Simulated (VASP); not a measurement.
## HfB2: pressure against volume, fitted and tested on a withheld row

System: HfB2, 1 Hf and 2 B in the cell, space group P6/mmm. From the study “A VASP study of HfB2 (PBEsol): structure first, properties next”.

Method: PBEsol; plane waves and PAW (Hf_pv, B) (VASP 6.6.1). Settings shared by all rows: PAW datasets (Hf_pv, B), PAW release PBE 64, 7×7×6 k-mesh, ENCUT 420 eV, ISMEAR 0, SIGMA 0.05 eV. Spin-orbit coupling is left out, and with elements this heavy it would split and shift bands near the Fermi level. The k-sampling is coarse for a metal, so the Fermi level, pressures and the shape of the cell carry errors. No search among competing phases was made, and a listed structure need not be the one stable at ambient conditions. All values are for a static lattice at zero temperature.

Each row is one run; the cell is scaled evenly and the fractional positions agree within 0.0002.

Computed values, one withheld:

| volume (Å³/atom) | pressure (GPa) |
| --- | --- |
| 9.1474 | 18.58 |
| 9.342 | 11.77 |
| 9.5367 | 5.59 |
| 9.7313 | 0.00 |
| 9.9259 | -5.08 |
| 10.121 | ? |
| 10.315 | -13.86 |

**Question.** Fit the rows given and predict the pressure at volume = 10.121 Å³/atom.

**Law.** The bulk modulus is B = −dP/d ln V, and it changes with volume, so the pressure is fitted as a parabola in u = ln(V/9.7313). In symbols, P = c0 + c1 u + c2 u², with pressure in GPa.

**Fit.** Least squares on 6 rows gives c0 = -0.0097765, c1 = -267.872 and c2 = 520.562.

| volume (Å³/atom) | u | computed | fit | computed − fit |
| --- | --- | --- | --- | --- |
| 9.1474 | -0.061878 | 18.58 | 18.559 | 0.021 |
| 9.342 | -0.040827 | 11.77 | 11.794 | -0.024 |
| 9.5367 | -0.0202 | 5.59 | 5.614 | -0.024 |
| 9.7313 | 0 | 0.00 | -0.010 | 0.010 |
| 9.9259 | 0.0198 | -5.08 | -5.110 | 0.030 |
| 10.315 | 0.058252 | -13.86 | -13.847 | -0.013 |

At V = 9.7313, where u = 0, the slope gives B = −dP/d ln V = 268 GPa. The fit crosses zero pressure at u = -3.6e-5, V = 9.731 Å³/atom.

Shape and fractional positions are held, so this modulus can lie above that of a cell free to relax.

**Prediction.** At volume = 10.121 Å³/atom, u = 0.039265, so the law predicts -9.725 GPa. The computed value is -9.68 GPa, 0.045 above the prediction (0.5 % of it). The row lies between fitted rows, so this is an interpolation. The miss is 2.1 times the rms residual of the fit, 0.021.

Measured cost of the runs behind these results (VASP, SCF, PBEsol, HfB2, 3 atoms, k-mesh 7×7×6, cutoff 420 eV): 3 runs, 2.8 to 3.4 s each, on 2 MPI ranks of AMD EPYC 9R45 (Zen 5), shared host.

[Hosts, paths, dates, database ids (printed as entryN), source tags and the programs' standing remarks are cut or masked in the printed files.]

[A measured line is paired with the nearest computed mode of its activity, which favours agreement.]

[In band tables of VASP the shares of atoms and orbitals are scaled to a sum of 1 inside the atoms' spheres.]
